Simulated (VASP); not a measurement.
# RbCaH3 (Pm-3m) in VASP: notebook

Runs on RbCaH3. Level: r2SCAN. Tasks: single point.

Program: VASP 6.6.1. These are calculated values, not measurements. Logs are shortened: lines on timing, memory, paths and dates and some standing lists are left out, and cuts for length are marked.

## 1. The cell of the first run

The structure is cubic, space group Pm-3m (No. 221). The conventional cell has a = 4.562 Å, b = 4.562 Å, c = 4.562 Å, α = 90.00°, β = 90.00°, γ = 90.00°. Rb (site symmetry m-3m) has 12 H at 3.23 Å and 8 Ca at 3.95 Å within 4.2 Å. Ca (site symmetry m-3m) has 6 H at 2.28 Å within 3.0 Å. Within 3.0 Å of H (site symmetry 4/mmm) lie 2 Ca at 2.28 Å.

## 2. Single point, r2SCAN

The input, POSCAR:

```
RbCaH3
1.0
    4.5621064233      0.0000000000      0.0000000000
    0.0000000000      4.5621064233      0.0000000000
    0.0000000000      0.0000000000      4.5621064233
Rb Ca H
1 1 3
Direct
    0.0000000000      0.0000000000      0.0000000000
    0.5000000000      0.5000000000      0.5000000000
    0.0000000000      0.5000000000      0.5000000000
    0.5000000000      0.0000000000      0.5000000000
    0.5000000000      0.5000000000      0.0000000000
```

The input, INCAR.step1:

```
PREC = Accurate
ENCUT = 520
ISMEAR = 0
SIGMA = 0.01
LREAL = F
LASPH = T
NELM = 80
NBANDS = 19
GGA = PE
ALGO = Normal
EDIFF = 1E-4
LWAVE = T
LCHARG = F
```

The input, INCAR.step2:

```
PREC = Accurate
ENCUT = 520
EDIFF = 1E-6
ISMEAR = 0
SIGMA = 0.01
LREAL = F
LASPH = T
NELM = 80
ALGO = Normal
ISIF = 2
LWAVE = F
LCHARG = F
METAGGA = R2SCAN
LMIXTAU = T
NBANDS = 19
ISTART = 1
```

The input, KPOINTS:

```
regular mesh
0
Gamma
  4 4 4
```

Potentials or basis: VASP PAW PBE potentials, release 64 (Rb_sv, Ca_sv, H).

The run is started by

```bash
$ cat potpaw_PBE.64/Rb_sv/POTCAR potpaw_PBE.64/Ca_sv/POTCAR potpaw_PBE.64/H/POTCAR > POTCAR
$ cp INCAR.step1 INCAR
$ mpirun -np 1 vasp_std > vasp.out
$ cp INCAR.step2 INCAR
$ mpirun -np 1 vasp_std > vasp.out
```

OUTCAR:

```text
PREC = Accurate
   ENCUT = 520
   EDIFF = 1E-6
   ISMEAR = 0
   LREAL = F
   LASPH = T
   NELM = 80
   ISIF = 2
   METAGGA = R2SCAN
   ISTART = 1

 ion  position               nearest neighbor table
   1  0.000  0.000  0.000-   3 3.23   4 3.23   5 3.23   3 3.23   4 3.23   3 3.23   5 3.23   3 3.23
                             4 3.23   5 3.23   4 3.23   5 3.23   2 3.95   2 3.95   2 3.95   2 3.95
   2  0.500  0.500  0.500-   1 3.95   1 3.95   1 3.95   1 3.95   1 3.95   1 3.95   1 3.95   1 3.95

   3  0.000  0.500  0.500-   1 3.23   1 3.23   1 3.23   1 3.23
   4  0.500  0.000  0.500-   1 3.23   1 3.23   1 3.23   1 3.23
   5  0.500  0.500  0.000-   1 3.23   1 3.23   1 3.23   1 3.23

  LATTYP: Found a simple cubic cell.
 ALAT       =     4.5621064233

  Lattice vectors:

 A1 = (   4.5621064233,   0.0000000000,   0.0000000000)
 A2 = (   0.0000000000,   4.5621064233,   0.0000000000)
 A3 = (   0.0000000000,   0.0000000000,   4.5621064233)

Analysis of symmetry for initial positions (statically):
=====================================================================
 Subroutine PRICEL returns:
 Original cell was already a primitive cell.

 Routine SETGRP: Setting up the symmetry group for a
 simple cubic supercell.

 Subroutine GETGRP returns: Found 48 space group operations
 (whereof 48 operations were pure point group operations)
 out of a pool of 48 trial point group operations.

The static configuration has the point symmetry O_h .

Analysis of symmetry for dynamics (positions and initial velocities):
=====================================================================
 Subroutine PRICEL returns:
 Original cell was already a primitive cell.

 Routine SETGRP: Setting up the symmetry group for a
 simple cubic supercell.

 Subroutine GETGRP returns: Found 48 space group operations
 (whereof 48 operations were pure point group operations)
 out of a pool of 48 trial point group operations.

The dynamic configuration has the point symmetry O_h .

 Subroutine INISYM returns: Found 48 space group operations
 (whereof 48 operations are pure point group operations),
 and found     1 'primitive' translations

----------------------------------------------------------------------------------------

                                     Primitive cell

  volume of cell :      94.9503
[... 79 lines left out ...]
   NELM   =     80;   NELMIN=  2; NELMDL=  0     # of ELM steps
   EDIFF  = 0.1E-05   stopping-criterion for ELM
   LREAL  =      F    real-space projection
   EDIFFG = 0.1E-04   stopping-criterion for IOM
   NSW    =      0    number of steps for IOM
   IBRION =     -1    ionic relax: 0-MD 1-quasi-New 2-CG
   NFREE  =      0    steps in history (QN), initial steepest desc. (CG)
   ISIF   =      2    stress and relaxation
   ISYM   =      2    0-nonsym 1-usesym 2-fastsym
   POTIM  = 0.5000    time-step for ionic-motion
   TEBEG  =    0.0;   TEEND  =   0.0 temperature during run
   PSTRESS=    0.0 pullay stress
   NELECT =      22.0000    total number of electrons
   NUPDOWN=      -1.0000    fix difference up-down
   EMIN   =  10.00;   EMAX   =-10.00  energy-range for DOS
   EFERMI =   0.00;   METHOD = LEGACY
   ISMEAR =     0;   SIGMA  =   0.01  broadening in eV -4-tet -1-fermi 0-gaus
   EFERMI_NEDOS =   21; number of points for ismear=-14 and -15
   IALGO  =     38    algorithm
   IMIX   =      4    mixing-type and parameters
     AMIX     =   0.40;   BMIX     =  1.00
     AMIX_MAG =   1.60;   BMIX_MAG =  1.00
  volume/ion in A,a.u.               =      18.99       128.15
  Fermi-wavevector in a.u.,A,eV,Ry     =   1.005504  1.900126 13.756001  1.011038
  Thomas-Fermi vector in A             =   2.138187
   LORBIT       =      0    0 simple, 1 ext, 2 COOP (PROOUT), +10 PAW based schemes
   METAGGA = R2SCAN    functional components
   LHFCALC =     F    Hartree Fock is set to
   AEXX    =    0.0000 exact exchange contribution
   IVDW    =     0    specifies the selected vdW correction
   LEPSILON=     F    determine dielectric tensor
   LRPA    =     F    only Hartree local field effects (RPA)
 non-spin polarized calculation
 Gauss-broadening in eV      SIGMA  =   0.01
  energy-cutoff  :      520.00
  volume of cell :       94.95
 maximum number of plane-waves:      2562
 NGX is ok and might be reduce to    36
   NGX = 17   NGY = 17   NGZ = 17

 number of electron      22.0000001 magnetization

 Free energy of the ion-electron system (eV)
  ---------------------------------------------------
  ext. energy  EPLUGINS =         0.00000000
  ---------------------------------------------------
  free energy    TOTEN  =       -33.78435750 eV

  energy without entropy =      -33.78435750  energy(sigma->0) =      -33.78435750

 E-fermi :  -1.4475     XC(G=0):  -8.0627

 val. band max:       -1.6189124325   @ k =   0.5000   0.5000   0.0000
 cond. band min:       2.1656783372   @ k =   0.5000   0.5000   0.0000
 fundamental gap:      3.7845907698
 Fermi energy:        -1.4474813809

 k-point     1 :       0.0000    0.0000    0.0000
  band No.  band energies     occupation
      1     -41.5950      2.00000
      2     -27.7380      2.00000
      3     -21.7252      2.00000
      4     -21.7252      2.00000
      5     -21.7252      2.00000
      6     -11.2498      2.00000
[... 197 lines left out ...]
      6     -11.3602      2.00000
[... 11 lines left out ...]
     18       8.6685      0.00000
     19       8.7204      0.00000

------------------------ aborting loop because EDIFF is reached ----------------------------------------

  FORCE on cell =-STRESS in cart. coord.  units (eV):
  Direction    XX          YY          ZZ          XY          YZ          ZX
  --------------------------------------------------------------------------------------
  -------------------------------------------------------------------------------------
  Total       -0.4118507     -0.4118507     -0.4118507     -0.0000000      0.0000000      0.0000000
  in kB       -6.9495092     -6.9495092     -6.9495092     -0.0000000      0.0000000      0.0000000
  external PRESSURE =      -6.9495092 kB  Pullay stress =       0.0000000 kB

 VOLUME and BASIS-vectors are now :
 -----------------------------------------------------------------------------
  energy-cutoff  :      520.00
  volume of cell :       94.95
      direct lattice vectors                 reciprocal lattice vectors
     4.562106423  0.000000000  0.000000000     0.219196991  0.000000000  0.000000000
     0.000000000  4.562106423  0.000000000     0.000000000  0.219196991  0.000000000
     0.000000000  0.000000000  4.562106423     0.000000000  0.000000000  0.219196991

 POSITION                                       TOTAL-FORCE (eV/Angst)
 -----------------------------------------------------------------------------------
      0.00000      0.00000      0.00000         0.000000      0.000000      0.000000
      2.28105      2.28105      2.28105         0.000000      0.000000      0.000000
      0.00000      2.28105      2.28105         0.000000      0.000000      0.000000
      2.28105      0.00000      2.28105         0.000000      0.000000      0.000000
      2.28105      2.28105      0.00000         0.000000      0.000000      0.000000
 -----------------------------------------------------------------------------------
    total drift:                                0.000000      0.000000      0.000000

  FREE ENERGIE OF THE ION-ELECTRON SYSTEM (eV)
  ---------------------------------------------------
  free  energy   TOTEN  =       -33.7843575038 eV

  energy  without entropy=      -33.7843575038  energy(sigma->0) =      -33.78435750
```

Wall time 63 s (1 thread of Intel Xeon Platinum 8259CL at 2.50GHz (Skylake/Cascade Lake), shared host); peak memory 0.22 GiB.

Results:

| Quantity | Value |
| --- | --- |
| Free energy | -33.7844 eV |
| Pressure | -0.7 GPa |
| Band gap on the k mesh | 3.78 eV |

Caveat: the PAW data sets were made with another functional, which shifts forces and pressure a little. A k mesh can miss the band edges.

## 3. Single point, r2SCAN

This run uses another cell than the first one, of 19.55 Å³/atom.

POSCAR, as its differences from that of step 2:

```diff
@@ -2,5 +2,5 @@
 1.0
-    4.5621064233      0.0000000000      0.0000000000
-    0.0000000000      4.5621064233      0.0000000000
-    0.0000000000      0.0000000000      4.5621064233
+    4.6068358092      0.0000000000      0.0000000000
+    0.0000000000      4.6068358092      0.0000000000
+    0.0000000000      0.0000000000      4.6068358092
 Rb Ca H
```

The input, INCAR.step1:

```
SYSTEM = RbCaH3
ALGO = Normal
EDIFF = 1E-4
ENCUT = 520
GGA = PE
ISMEAR = 0
LASPH = .TRUE.
LCHARG = .FALSE.
LREAL = .FALSE.
LWAVE = .TRUE.
NBANDS = 19
NELM = 60
PREC = Accurate
SIGMA = 0.01
```

The input, INCAR.step2:

```
SYSTEM = RbCaH3
ALGO = Normal
EDIFF = 1E-6
ENCUT = 520
ISIF = 2
ISMEAR = 0
ISTART = 1
LASPH = .TRUE.
LCHARG = .FALSE.
LMIXTAU = .TRUE.
LREAL = .FALSE.
LWAVE = .FALSE.
METAGGA = R2SCAN
NBANDS = 19
NELM = 60
PREC = Accurate
SIGMA = 0.01
```

The input, KPOINTS:

```
k-points
0
G
  4 4 4
  0 0 0
```

Potentials or basis: VASP PAW PBE potentials, release 64 (Rb_sv, Ca_sv, H).

The run is started by

```bash
$ cat potpaw_PBE.64/Rb_sv/POTCAR potpaw_PBE.64/Ca_sv/POTCAR potpaw_PBE.64/H/POTCAR > POTCAR
$ cp INCAR.step1 INCAR
$ mpirun -np 1 vasp_std > vasp.out
$ cp INCAR.step2 INCAR
$ mpirun -np 1 vasp_std > vasp.out
```

Run time: 62 s. Hardware: 1 thread of Intel Xeon Platinum 8259CL at 2.50GHz (Skylake/Cascade Lake), shared host; peak memory 0.22 GiB.

It converged, with:

```
Free energy            : -33.7677 eV
Pressure               : -1.3 GPa
Band gap on the k mesh : 3.80 eV
```

Levels at points of the mesh, in eV from the valence-band top:
```tsv
k point	band 7	band 8	band 9	band 10	band 11	band 12	band 13	band 14	band 15	band 16
(0.00, 0.00, 0.00)	-9.66	-9.66	-2.55	-0.26	-0.26	6.80	6.80	6.80	7.96	7.96
(0.50, 0.00, 0.00)	-9.64	-9.64	-1.41	-0.58	-0.05	6.26	6.26	6.51	6.79	7.08
(0.50, 0.50, 0.00)	-9.78	-9.63	-1.00	0.00	0.00	3.80	5.70	5.70	6.39	6.99
(0.50, 0.50, 0.50)	-9.76	-9.76	-0.15	-0.15	-0.15	4.99	4.99	4.99	6.38	7.03
```

Caveat: the PAW data sets were made with another functional, which shifts forces and pressure a little.

## 4. Single point, r2SCAN

This run uses another cell than the first one, of 20.12 Å³/atom.

POSCAR, as its differences from that of step 3:

```diff
@@ -2,5 +2,5 @@
 1.0
-    4.6068358092      0.0000000000      0.0000000000
-    0.0000000000      4.6068358092      0.0000000000
-    0.0000000000      0.0000000000      4.6068358092
+    4.6507130767      0.0000000000      0.0000000000
+    0.0000000000      4.6507130767      0.0000000000
+    0.0000000000      0.0000000000      4.6507130767
 Rb Ca H
```

The input, INCAR.step1:

```
SYSTEM = RbCaH3
ALGO     = Normal         ! electronic algorithm
EDIFF    = 1E-4           ! SCF threshold, eV
ENCUT    = 520            ! plane-wave cutoff, eV
GGA      = PE             ! functional
ISMEAR   = 0              ! smearing method
LASPH    = .TRUE.         ! aspherical terms in the spheres
LCHARG   = .FALSE.        ! write CHGCAR
LREAL    = .FALSE.        ! projectors in reciprocal space
LWAVE    = .TRUE.         ! write WAVECAR
NBANDS   = 19             ! bands
NELM     = 80             ! most SCF steps
PREC     = Accurate       ! precision mode
SIGMA    = 0.01           ! smearing width, eV
```

The input, INCAR.step2:

```
SYSTEM = RbCaH3
ALGO     = Normal         ! electronic algorithm
EDIFF    = 1E-7           ! SCF threshold, eV
ENCUT    = 520            ! plane-wave cutoff, eV
ISIF     = 2              ! what is computed and relaxed
ISMEAR   = 0              ! smearing method
ISTART   = 1            
LASPH    = .TRUE.         ! aspherical terms in the spheres
LCHARG   = .TRUE.         ! write CHGCAR
LELF     = .TRUE.         ! ELF
LMIXTAU  = .TRUE.       
LREAL    = .FALSE.        ! projectors in reciprocal space
LVHAR    = .TRUE.       
LWAVE    = .FALSE.        ! write WAVECAR
METAGGA  = R2SCAN         ! meta-GGA
NBANDS   = 19             ! bands
NELM     = 80             ! most SCF steps
PREC     = Accurate       ! precision mode
SIGMA    = 0.01           ! smearing width, eV
```

KPOINTS is that of step 3.

Potentials or basis: VASP PAW PBE potentials, release 64 (Rb_sv, Ca_sv, H).

The run is started by

```bash
$ cat potpaw_PBE.64/Rb_sv/POTCAR potpaw_PBE.64/Ca_sv/POTCAR potpaw_PBE.64/H/POTCAR > POTCAR
$ cp INCAR.step1 INCAR
$ mpirun -np 1 vasp_std > vasp.out
$ cp INCAR.step2 INCAR
$ mpirun -np 1 vasp_std > vasp.out
```

OUTCAR:

```text
SYSTEM = RbCaH3
   EDIFF = 1E-7
   ENCUT = 520
   ISIF = 2
   ISMEAR = 0
   ISTART = 1
   LASPH = .TRUE.
   LREAL = .FALSE.
   METAGGA = R2SCAN
   NELM = 80
   PREC = Accurate

 ion  position               nearest neighbor table
   1  0.000  0.000  0.000-   3 3.29   4 3.29   5 3.29   3 3.29   4 3.29   3 3.29   5 3.29   3 3.29
                             4 3.29   5 3.29   4 3.29   5 3.29   2 4.03   2 4.03   2 4.03   2 4.03
   2  0.500  0.500  0.500-   1 4.03   1 4.03   1 4.03   1 4.03   1 4.03   1 4.03   1 4.03   1 4.03

[... 410 lines left out ...]
  --------------------------------------------------------------------------------------
  -------------------------------------------------------------------------------------
  Total       -1.1914720     -1.1914720     -1.1914720     -0.0000000      0.0000000      0.0000000
  in kB      -18.9773595    -18.9773595    -18.9773595     -0.0000000      0.0000000      0.0000000
  external PRESSURE =     -18.9773595 kB  Pullay stress =       0.0000000 kB

 VOLUME and BASIS-vectors are now :
 -----------------------------------------------------------------------------
  energy-cutoff  :      520.00
  volume of cell :      100.59
      direct lattice vectors                 reciprocal lattice vectors
     4.650713077  0.000000000  0.000000000     0.215020790  0.000000000  0.000000000
     0.000000000  4.650713077  0.000000000     0.000000000  0.215020790  0.000000000
     0.000000000  0.000000000  4.650713077     0.000000000  0.000000000  0.215020790

 POSITION                                       TOTAL-FORCE (eV/Angst)
 -----------------------------------------------------------------------------------
      0.00000      0.00000      0.00000         0.000000      0.000000      0.000000
      2.32536      2.32536      2.32536         0.000000      0.000000      0.000000
      0.00000      2.32536      2.32536         0.000000      0.000000      0.000000
      2.32536      0.00000      2.32536         0.000000      0.000000      0.000000
      2.32536      2.32536      0.00000         0.000000      0.000000      0.000000
 -----------------------------------------------------------------------------------
    total drift:                                0.000000      0.000000      0.000000

  FREE ENERGIE OF THE ION-ELECTRON SYSTEM (eV)
  ---------------------------------------------------
  free  energy   TOTEN  =       -33.7403427489 eV

  energy  without entropy=      -33.7403427489  energy(sigma->0) =      -33.74034275
```

OUTCAR.step1:

```text
SYSTEM = RbCaH3
   EDIFF = 1E-4
   ENCUT = 520
   GGA = PE
   ISMEAR = 0
[... 438 lines left out ...]
      2.32536      2.32536      2.32536         0.000000      0.000000      0.000000
      0.00000      2.32536      2.32536         0.000000      0.000000      0.000000
      2.32536      0.00000      2.32536         0.000000      0.000000      0.000000
      2.32536      2.32536      0.00000         0.000000      0.000000      0.000000
 -----------------------------------------------------------------------------------
    total drift:                                0.000000      0.000000      0.000000

  FREE ENERGIE OF THE ION-ELECTRON SYSTEM (eV)
  ---------------------------------------------------
  free  energy   TOTEN  =       -14.8995783383 eV

  energy  without entropy=      -14.8995783383  energy(sigma->0) =      -14.89957834
```

OSZICAR.step1:

```text
N       E                     dE             d eps       ncg     rms          rms(c)
DAV:   1     0.145193022984E+03    0.14519E+03   -0.10358E+04   380   0.103E+03
DAV:   2    -0.660599141216E+01   -0.15180E+03   -0.14935E+03   447   0.254E+02
DAV:   3    -0.161225571670E+02   -0.95166E+01   -0.94818E+01   696   0.546E+01
DAV:   4    -0.163666687888E+02   -0.24411E+00   -0.24390E+00   506   0.730E+00
DAV:   5    -0.163780238401E+02   -0.11355E-01   -0.11355E-01   572   0.981E-01    0.675E+00
DAV:   6    -0.152275172103E+02    0.11505E+01   -0.10592E+00   410   0.363E+00    0.351E+00
DAV:   7    -0.148844303833E+02    0.34309E+00   -0.13497E+00   435   0.397E+00    0.111E+00
DAV:   8    -0.149024692700E+02   -0.18039E-01   -0.13364E-01   522   0.163E+00    0.284E-01
DAV:   9    -0.148997821202E+02    0.26871E-02   -0.54157E-03   475   0.351E-01    0.122E-01
DAV:  10    -0.148995314239E+02    0.25070E-03   -0.29246E-03   489   0.270E-01    0.383E-02
DAV:  11    -0.148995783383E+02   -0.46914E-04   -0.34707E-04   369   0.920E-02
   1 F= -.14899578E+02 E0= -.14899578E+02  d E =-.333429E-33
```

Run time: 82 s. Hardware: 1 thread of Intel Xeon Platinum 8259CL at 2.50GHz (Skylake/Cascade Lake), shared host; peak memory 0.22 GiB.

What came out:

* Free energy: -33.7403 eV
* Pressure: -1.9 GPa
* Band gap on the k mesh: 3.81 eV

Caveat: the PAW data sets were made with another functional, which shifts forces and pressure a little. r2SCAN opens gaps a little over a GGA but as a rule still falls short of measured ones.

## 5. Overview

```tsv
cell	gap on the mesh (eV)	pressure (GPa)
a = 4.562 Å, 5 atoms	3.78	-0.7
a = 4.607 Å, 5 atoms	3.80	-1.3
a = 4.651 Å, 5 atoms	3.81	-1.9
```

Alike in all rows: task single point; level r2SCAN; potentials or basis VASP PAW PBE potentials, release 64 (Rb_sv, Ca_sv, H); no spin polarisation; k mesh 4 × 4 × 4; cutoff (eV) 520; smearing gaussian 0.01 eV.

Caveats: the PAW data sets were made with another functional, which shifts forces and pressure a little.

Absolute energies hang on the potentials; compare differences alone.
